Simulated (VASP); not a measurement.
# Rb3AlF6 (Fm-3m) in VASP: a series of runs

Runs on Rb3AlF6. Level: LDA. Tasks: single point, relaxation of cell and atoms.

Program: VASP 6.6.1. These are calculated values, not measurements. Logs are shortened: lines on timing, memory, paths and dates and some standing lists are left out, and cuts for length are marked.

### 1 The cell of the first run

It takes space group Fm-3m (No. 225, cubic). Conventional cell: a = 8.658 Å, b = 8.658 Å, c = 8.658 Å, α = 90.00°, β = 90.00°, γ = 90.00°. Within 4.1 Å of Rb (site symmetry -43m) lie 12 F at 3.08 Å and 4 Rb at 3.75 Å and 4 Al at 3.75 Å. Rb (site symmetry m-3m) has 6 F at 2.53 Å within 3.3 Å. Within 2.4 Å of Al (site symmetry m-3m) lie 6 F at 1.79 Å. F (site symmetry 4mm) has 1 Al at 1.79 Å within 2.4 Å.

### 2 Single point, LDA

The input, INCAR:

```
SYSTEM = Rb3AlF6
  PREC = Accurate
  ENCUT = 520
  EDIFF = 1E-7
  ISMEAR = -1
  SIGMA = 0.01
  LREAL = .False.
  LASPH = .True.
  NELM = 60
  ALGO = Normal
  ISIF = 2
  LWAVE = .False.
  LCHARG = .False.
  NBANDS = 47
```

The input, KPOINTS:

```
regular mesh
0
Gamma
  5 5 5
  0 0 0
```

The input, POSCAR:

```
Rb3AlF6
1.0
    0.0000000000      4.3290788230      4.3290788230
    4.3290788230      0.0000000000      4.3290788230
    4.3290788230      4.3290788230      0.0000000000
Rb Al F
3 1 6
Direct
    0.7500000000      0.7500000000      0.7500000000
    0.2500000000      0.2500000000      0.2500000000
    0.5000000000      0.5000000000      0.5000000000
    0.0000000000      0.0000000000      0.0000000000
    0.7927727802      0.2072272198      0.2072272198
    0.2072272198      0.2072272198      0.7927727802
    0.2072272198      0.7927727802      0.7927727802
    0.2072272198      0.7927727802      0.2072272198
    0.7927727802      0.2072272198      0.7927727802
    0.7927727802      0.7927727802      0.2072272198
```

Potentials or basis: VASP PAW LDA potentials, release 64 (Rb_sv, Al, F).

Command:

```console
$ cat potpaw_LDA.64/Rb_sv/POTCAR potpaw_LDA.64/Al/POTCAR potpaw_LDA.64/F/POTCAR > POTCAR
$ mpirun -np 1 vasp_std > vasp.out
```

OUTCAR:

```text
SYSTEM = Rb3AlF6
   PREC = Accurate
   ENCUT = 520
   EDIFF = 1E-7
   ISMEAR = -1
   LREAL = .False.
   LASPH = .True.
   NELM = 60
   ISIF = 2

 ion  position               nearest neighbor table
   1  0.750  0.750  0.750-   7 3.08   9 3.08  10 3.08   5 3.08   8 3.08   5 3.08   6 3.08   6 3.08
                             8 3.08  10 3.08   7 3.08   9 3.08   4 3.75   3 3.75   3 3.75   4 3.75
   2  0.250  0.250  0.250-   5 3.08   8 3.08   6 3.08   9 3.08   7 3.08   7 3.08   9 3.08  10 3.08
                            10 3.08   5 3.08   6 3.08   8 3.08   3 3.75   4 3.75   4 3.75   4 3.75
   3  0.500  0.500  0.500-   7 2.53   9 2.53  10 2.53   8 2.53   6 2.53   5 2.53   2 3.75   2 3.75
                             1 3.75   2 3.75   2 3.75   1 3.75   1 3.75   1 3.75   4 4.33   4 4.33
   4  0.000  0.000  0.000-   5 1.79   6 1.79   8 1.79   7 1.79   9 1.79  10 1.79   1 3.75   1 3.75
                             1 3.75   2 3.75   1 3.75   2 3.75   2 3.75   2 3.75   3 4.33   3 4.33
   5  0.793  0.207  0.207-   4 1.79   3 2.53   2 3.08   1 3.08   1 3.08   2 3.08
   6  0.207  0.207  0.793-   4 1.79   3 2.53   2 3.08   1 3.08   1 3.08   2 3.08
   7  0.207  0.793  0.793-   4 1.79   3 2.53   1 3.08   2 3.08   2 3.08   1 3.08
   8  0.207  0.793  0.207-   4 1.79   3 2.53   2 3.08   1 3.08   1 3.08   2 3.08
   9  0.793  0.207  0.793-   4 1.79   3 2.53   1 3.08   2 3.08   2 3.08   1 3.08
  10  0.793  0.793  0.207-   4 1.79   3 2.53   1 3.08   2 3.08   2 3.08   1 3.08

  LATTYP: Found a face centered cubic cell.
 ALAT       =     8.6581576460

  Lattice vectors:

 A1 = (   0.0000000000,   4.3290788230,   4.3290788230)
 A2 = (   4.3290788230,   0.0000000000,   4.3290788230)
 A3 = (   4.3290788230,   4.3290788230,   0.0000000000)

Analysis of symmetry for initial positions (statically):
=====================================================================
 Subroutine PRICEL returns:
 Original cell was already a primitive cell.

 Routine SETGRP: Setting up the symmetry group for a
 face centered cubic supercell.

 Subroutine GETGRP returns: Found 48 space group operations
 (whereof 48 operations were pure point group operations)
 out of a pool of 48 trial point group operations.

The static configuration has the point symmetry O_h .

Analysis of symmetry for dynamics (positions and initial velocities):
=====================================================================
 Subroutine PRICEL returns:
 Original cell was already a primitive cell.

 Routine SETGRP: Setting up the symmetry group for a
 face centered cubic supercell.

 Subroutine GETGRP returns: Found 48 space group operations
 (whereof 48 operations were pure point group operations)
 out of a pool of 48 trial point group operations.

The dynamic configuration has the point symmetry O_h .

 Subroutine INISYM returns: Found 48 space group operations
 (whereof 48 operations are pure point group operations),
 and found     1 'primitive' translations

----------------------------------------------------------------------------------------

                                     Primitive cell

  volume of cell :     162.2619

  direct lattice vectors                    reciprocal lattice vectors
     0.000000000  4.329078823  4.329078823    -0.115498012  0.115498012  0.115498012
     4.329078823  0.000000000  4.329078823     0.115498012 -0.115498012  0.115498012
     4.329078823  4.329078823  0.000000000     0.115498012  0.115498012 -0.115498012

  length of vectors
     6.122241984  6.122241984  6.122241984     0.200048426  0.200048426  0.200048426

  position of ions in fractional coordinates (direct lattice)
     0.750000000  0.750000000  0.750000000
     0.250000000  0.250000000  0.250000000
     0.500000000  0.500000000  0.500000000
     0.000000000  0.000000000  0.000000000
     0.792772780  0.207227220  0.207227220
     0.207227220  0.207227220  0.792772780
     0.207227220  0.792772780  0.792772780
     0.207227220  0.792772780  0.207227220
     0.792772780  0.207227220  0.792772780
     0.792772780  0.792772780  0.207227220

  ion indices of the primitive-cell ions
   primitive index   ion index
                 1           1
                 2           2
                 3           3
                 4           4
                 5           5
                 6           6
                 7           7
                 8           8
                 9           9
                10          10

----------------------------------------------------------------------------------------

 KPOINTS: regular mesh

Automatic generation of k-mesh.
 Grid dimensions read from file:
 generate k-points for:    5    5    5

 Generating k-lattice:

  Cartesian coordinates                     Fractional coordinates (reciprocal lattice)
    -0.023099602  0.023099602  0.023099602     0.200000000  0.000000000  0.000000000
     0.023099602 -0.023099602  0.023099602     0.000000000  0.200000000  0.000000000
     0.023099602  0.023099602 -0.023099602     0.000000000  0.000000000  0.200000000

  Length of vectors
     0.040009685  0.040009685  0.040009685

  Shift w.r.t. Gamma in fractional coordinates (k-lattice)
     0.000000000  0.000000000  0.000000000

 Subroutine IBZKPT returns following result:
 ===========================================

 Found     10 irreducible k-points:

 Following reciprocal coordinates:
            Coordinates               Weight
  0.000000  0.000000  0.000000      1.000000
  0.200000  0.000000  0.000000      8.000000
  0.400000  0.000000  0.000000      8.000000
  0.200000  0.200000  0.000000      6.000000
  0.400000  0.200000  0.000000     24.000000
 -0.400000  0.200000  0.000000     24.000000
 -0.200000  0.200000  0.000000     12.000000
  0.400000  0.400000  0.000000      6.000000
 -0.400000  0.400000  0.000000     12.000000
 -0.400000  0.400000  0.200000     24.000000
   k-points           NKPTS =     10   k-points in BZ     NKDIM =     10   number of bands    NBANDS=     47
   number of dos      NEDOS =    301   number of ions     NIONS =     10
   total plane-waves  NPLWV = 110592
   dimension x,y,z NGX =    48 NGY =   48 NGZ =   48
   dimension x,y,z NGXF=    96 NGYF=   96 NGZF=   96
   ions per type =               3   1   6
   NGX,Y,Z   is equivalent  to a cutoff of  13.03, 13.03, 13.03 a.u.
   NGXF,Y,Z  is equivalent  to a cutoff of  26.07, 26.07, 26.07 a.u.
 SYSTEM =  Rb3AlF6
   PREC   = accura    normal or accurate (medium, high low for compatibility)
   ISTART =      0    job   : 0-new  1-cont  2-samecut
   ICHARG =      2    charge: 1-file 2-atom 10-const
   ISPIN  =      1    spin polarized calculation?
   LNONCOLLINEAR =      F non collinear calculations
   LSORBIT =      F    spin-orbit coupling
   LASPH  =      T    aspherical Exc in radial PAW
   ENCUT  =  520.0 eV  38.22 Ry    6.18 a.u.  11.38 11.38 11.38*2*pi/ulx,y,z
   NELM   =     60;   NELMIN=  2; NELMDL= -5     # of ELM steps
   EDIFF  = 0.1E-06   stopping-criterion for ELM
   LREAL  =      F    real-space projection
   EDIFFG = 0.1E-05   stopping-criterion for IOM
   NSW    =      0    number of steps for IOM
   IBRION =     -1    ionic relax: 0-MD 1-quasi-New 2-CG
   NFREE  =      0    steps in history (QN), initial steepest desc. (CG)
   ISIF   =      2    stress and relaxation
   ISYM   =      2    0-nonsym 1-usesym 2-fastsym
   POTIM  = 0.5000    time-step for ionic-motion
   TEBEG  =    0.0;   TEEND  =   0.0 temperature during run
   PSTRESS=    0.0 pullay stress
   NELECT =      72.0000    total number of electrons
   NUPDOWN=      -1.0000    fix difference up-down
   EMIN   =  10.00;   EMAX   =-10.00  energy-range for DOS
   EFERMI =   0.00;   METHOD = LEGACY
   ISMEAR =    -1;   SIGMA  =   0.01  broadening in eV -4-tet -1-fermi 0-gaus
   EFERMI_NEDOS =   21; number of points for ismear=-14 and -15
   IALGO  =     38    algorithm
   IMIX   =      4    mixing-type and parameters
     AMIX     =   0.40;   BMIX     =  1.00
     AMIX_MAG =   1.60;   BMIX_MAG =  1.00
  volume/ion in A,a.u.               =      16.23       109.50
  Fermi-wavevector in a.u.,A,eV,Ry     =   1.248668  2.359640 21.213806  1.559171
  Thomas-Fermi vector in A             =   2.382744
   LORBIT       =      0    0 simple, 1 ext, 2 COOP (PROOUT), +10 PAW based schemes
   GGA     = CA    functional components
   LHFCALC =     F    Hartree Fock is set to
   AEXX    =    0.0000 exact exchange contribution
   IVDW    =     0    specifies the selected vdW correction
   LEPSILON=     F    determine dielectric tensor
   LRPA    =     F    only Hartree local field effects (RPA)
 non-spin polarized calculation
  energy-cutoff  :      520.00
  volume of cell :      162.26
 maximum number of plane-waves:      4392
 NGX is ok and might be reduce to    48
   NGX = 23   NGY = 23   NGZ = 23

 number of electron      71.9999954 magnetization

 Free energy of the ion-electron system (eV)
  ---------------------------------------------------
  ext. energy  EPLUGINS =         0.00000000
  ---------------------------------------------------
  free energy    TOTEN  =       -53.49214863 eV

  energy without entropy =      -53.49214863  energy(sigma->0) =      -53.49214863

 E-fermi :  -1.7683     XC(G=0):  -9.7397

 val. band max:       -2.0722319118   @ k =   0.0000   0.0000   0.0000
 cond. band min:       4.3794826826   @ k =   0.0000   0.0000   0.0000
 fundamental gap:      6.4517145944
 Fermi energy:        -1.7682631909

 k-point     1 :       0.0000    0.0000    0.0000
  band No.  band energies     occupation
      1     -24.8644      2.00000
      2     -24.7815      2.00000
      3     -23.9534      2.00000
      4     -22.0567      2.00000
      5     -21.4991      2.00000
      6     -21.4991      2.00000
[... 39 lines left out ...]
     46      10.1435      0.00000
     47      10.6374      0.00000
[... 448 lines left out ...]
     46       9.1347      0.00000
     47       9.6583      0.00000

------------------------ aborting loop because EDIFF is reached ----------------------------------------

  FORCE on cell =-STRESS in cart. coord.  units (eV):
  Direction    XX          YY          ZZ          XY          YZ          ZX
  --------------------------------------------------------------------------------------
  -------------------------------------------------------------------------------------
  Total        0.2298950      0.2298950      0.2298950      0.0000000      0.0000000     -0.0000000
  in kB        2.2699887      2.2699887      2.2699887      0.0000000      0.0000000     -0.0000000
  external PRESSURE =       2.2699887 kB  Pullay stress =       0.0000000 kB

 VOLUME and BASIS-vectors are now :
 -----------------------------------------------------------------------------
  energy-cutoff  :      520.00
  volume of cell :      162.26
      direct lattice vectors                 reciprocal lattice vectors
     0.000000000  4.329078823  4.329078823    -0.115498012  0.115498012  0.115498012
     4.329078823  0.000000000  4.329078823     0.115498012 -0.115498012  0.115498012
     4.329078823  4.329078823  0.000000000     0.115498012  0.115498012 -0.115498012

 POSITION                                       TOTAL-FORCE (eV/Angst)
 -----------------------------------------------------------------------------------
      6.49362      6.49362      6.49362         0.000000      0.000000     -0.000000
      2.16454      2.16454      2.16454        -0.000000     -0.000000     -0.000000
      4.32908      4.32908      4.32908         0.000000      0.000000      0.000000
      0.00000      0.00000      0.00000         0.000000     -0.000000      0.000000
      1.79421      4.32908      4.32908         0.061252      0.000000      0.000000
      4.32908      4.32908      1.79421         0.000000      0.000000      0.061252
      6.86395      4.32908      4.32908        -0.061252      0.000000      0.000000
      4.32908      1.79421      4.32908         0.000000      0.061252      0.000000
      4.32908      6.86395      4.32908         0.000000     -0.061252      0.000000
      4.32908      4.32908      6.86395         0.000000      0.000000     -0.061252
 -----------------------------------------------------------------------------------
    total drift:                                0.000000      0.000000      0.000000

  FREE ENERGIE OF THE ION-ELECTRON SYSTEM (eV)
  ---------------------------------------------------
  free  energy   TOTEN  =       -53.4921486303 eV

  energy  without entropy=      -53.4921486303  energy(sigma->0) =      -53.49214863
```

Run time: 2.8 min. Hardware: 1 thread of Intel Xeon Platinum 8375C at 2.90GHz (Ice Lake), shared host; peak memory 0.28 GiB.

What came out:

- Free energy: -53.4921 eV
- Pressure: 0.2 GPa
- Largest force: 0.061 eV/Å
- Band gap on the k mesh: 6.45 eV

Forces on the atoms (eV/Å):
```
Rb   0.000  0.000  0.000
Rb   0.000  0.000  0.000
Rb   0.000  0.000  0.000
Al   0.000  0.000  0.000
F    0.061  0.000  0.000
F    0.000  0.000  0.061
F   -0.061  0.000  0.000
F    0.000  0.061  0.000
F    0.000 -0.061  0.000
F    0.000  0.000 -0.061
```

Levels at points of the mesh, in eV from the valence-band top:
```csv
k point,band 34,band 35,band 36,band 37,band 38,band 39
"(0.00, 0.00, 0.00)",0.00,0.00,0.00,6.45,8.70,8.70
```

Caveat: an odd mesh through Γ misses points on the zone boundary, where band edges can lie.

### 3 Relaxation of cell and atoms, LDA

This run uses another cell than the first one, of 17.30 Å³/atom.

The input, INCAR:

```
ALGO = Normal
EDIFF = 1E-6
EDIFFG = -0.01
ENCUT = 600
IBRION = 2
ISIF = 3
ISMEAR = -1
LASPH = T
LCHARG = F
LREAL = F
LWAVE = F
NELM = 60
NSW = 80
PREC = Accurate
SIGMA = 0.01
```

The input, KPOINTS:

```
k-points
0
Gamma
  5 5 5
```

The input, POSCAR:

```
Rb3AlF6
1.0
    0.0000000000      4.4223094000      4.4223094000
    4.4223094000      0.0000000000      4.4223094000
    4.4223094000      4.4223094000      0.0000000000
Rb Al F
3 1 6
Direct
    0.7500000000      0.7500000000      0.7500000000
    0.2500000000      0.2500000000      0.2500000000
    0.5000000000      0.5000000000      0.5000000000
    0.0000000000      0.0000000000      0.0000000000
    0.7951639400      0.2048360600      0.2048360600
    0.2048360600      0.2048360600      0.7951639400
    0.2048360600      0.7951639400      0.7951639400
    0.2048360600      0.7951639400      0.2048360600
    0.7951639400      0.2048360600      0.7951639400
    0.7951639400      0.7951639400      0.2048360600
```

Potentials or basis: VASP PAW LDA potentials, release 64 (Rb_sv, Al, F).

Command:

```console
$ cat potpaw_LDA.64/Rb_sv/POTCAR potpaw_LDA.64/Al/POTCAR potpaw_LDA.64/F/POTCAR > POTCAR
$ mpirun -np 1 vasp_std > vasp.out
```

Run time: 14 min. Hardware: 1 thread of Intel Xeon Platinum 8375C at 2.90GHz (Ice Lake), shared host; peak memory 0.32 GiB.

It converged, with:

```
Free energy                           : -53.5296 eV
Relaxed volume                        : 16.23 Å³/atom
Relaxed cell                          : a = 6.122 Å, b = 6.122 Å, c = 6.122 Å, α = 60.00°, β = 60.00°, γ = 60.00°
Space group after relaxing (to 0.1 Å) : Fm-3m (No. 225)
Energy gained by relaxing             : 10.2 meV/atom
Ionic steps                           : 7
Pressure after relaxing               : -0.1 GPa
Band gap on the k mesh                : 6.46 eV
```

The path:
| step | energy change (eV) | largest force (eV/Å) | pressure (GPa) | volume (Å³) |
| --- | --- | --- | --- | --- |
| 1 | 0.0000 | 0.0218 | -2.74 | 172.97 |
| 2 | -0.0734 | 0.3519 | -0.35 | 165.68 |
| 3 | -0.0747 | 0.4044 | 0.06 | 164.61 |
| 4 | -0.1013 | 0.0475 | 0.11 | 162.06 |
| 5 | -0.1015 | 0.0144 | 0.12 | 161.82 |
| 6 | -0.1015 | 0.0219 | 0.11 | 161.88 |
| 7 | -0.1016 | 0.0014 | -0.05 | 162.28 |

Final structure:
```cif
data_structure
_symmetry_space_group_name_H-M 'P 1'
_symmetry_Int_Tables_number 1
_cell_length_a 6.1224
_cell_length_b 6.1224
_cell_length_c 6.1224
_cell_angle_alpha 60.000
_cell_angle_beta 60.000
_cell_angle_gamma 60.000
_cell_volume 162.28
loop_
_atom_site_label
_atom_site_type_symbol
_atom_site_fract_x
_atom_site_fract_y
_atom_site_fract_z
_atom_site_occupancy
Rb1 Rb 0.75000 0.75000 0.75000 1
Rb2 Rb 0.25000 0.25000 0.25000 1
Rb3 Rb 0.50000 0.50000 0.50000 1
Al1 Al 0.00000 0.00000 0.00000 1
F1 F 0.79250 0.20750 0.20750 1
F2 F 0.20750 0.20750 0.79250 1
F3 F 0.20750 0.79250 0.79250 1
F4 F 0.20750 0.79250 0.20750 1
F5 F 0.79250 0.20750 0.79250 1
F6 F 0.79250 0.79250 0.20750 1
```

Levels at points of the mesh, in eV from the valence-band top:
```csv
k point,band 33,band 34,band 35,band 36,band 37,band 38,band 39,band 40
"(0.00, 0.00, 0.00)",-0.46,0.00,0.00,0.00,6.46,8.71,8.71,9.97
```

Caveat: an odd mesh through Γ misses points on the zone boundary, where band edges can lie.
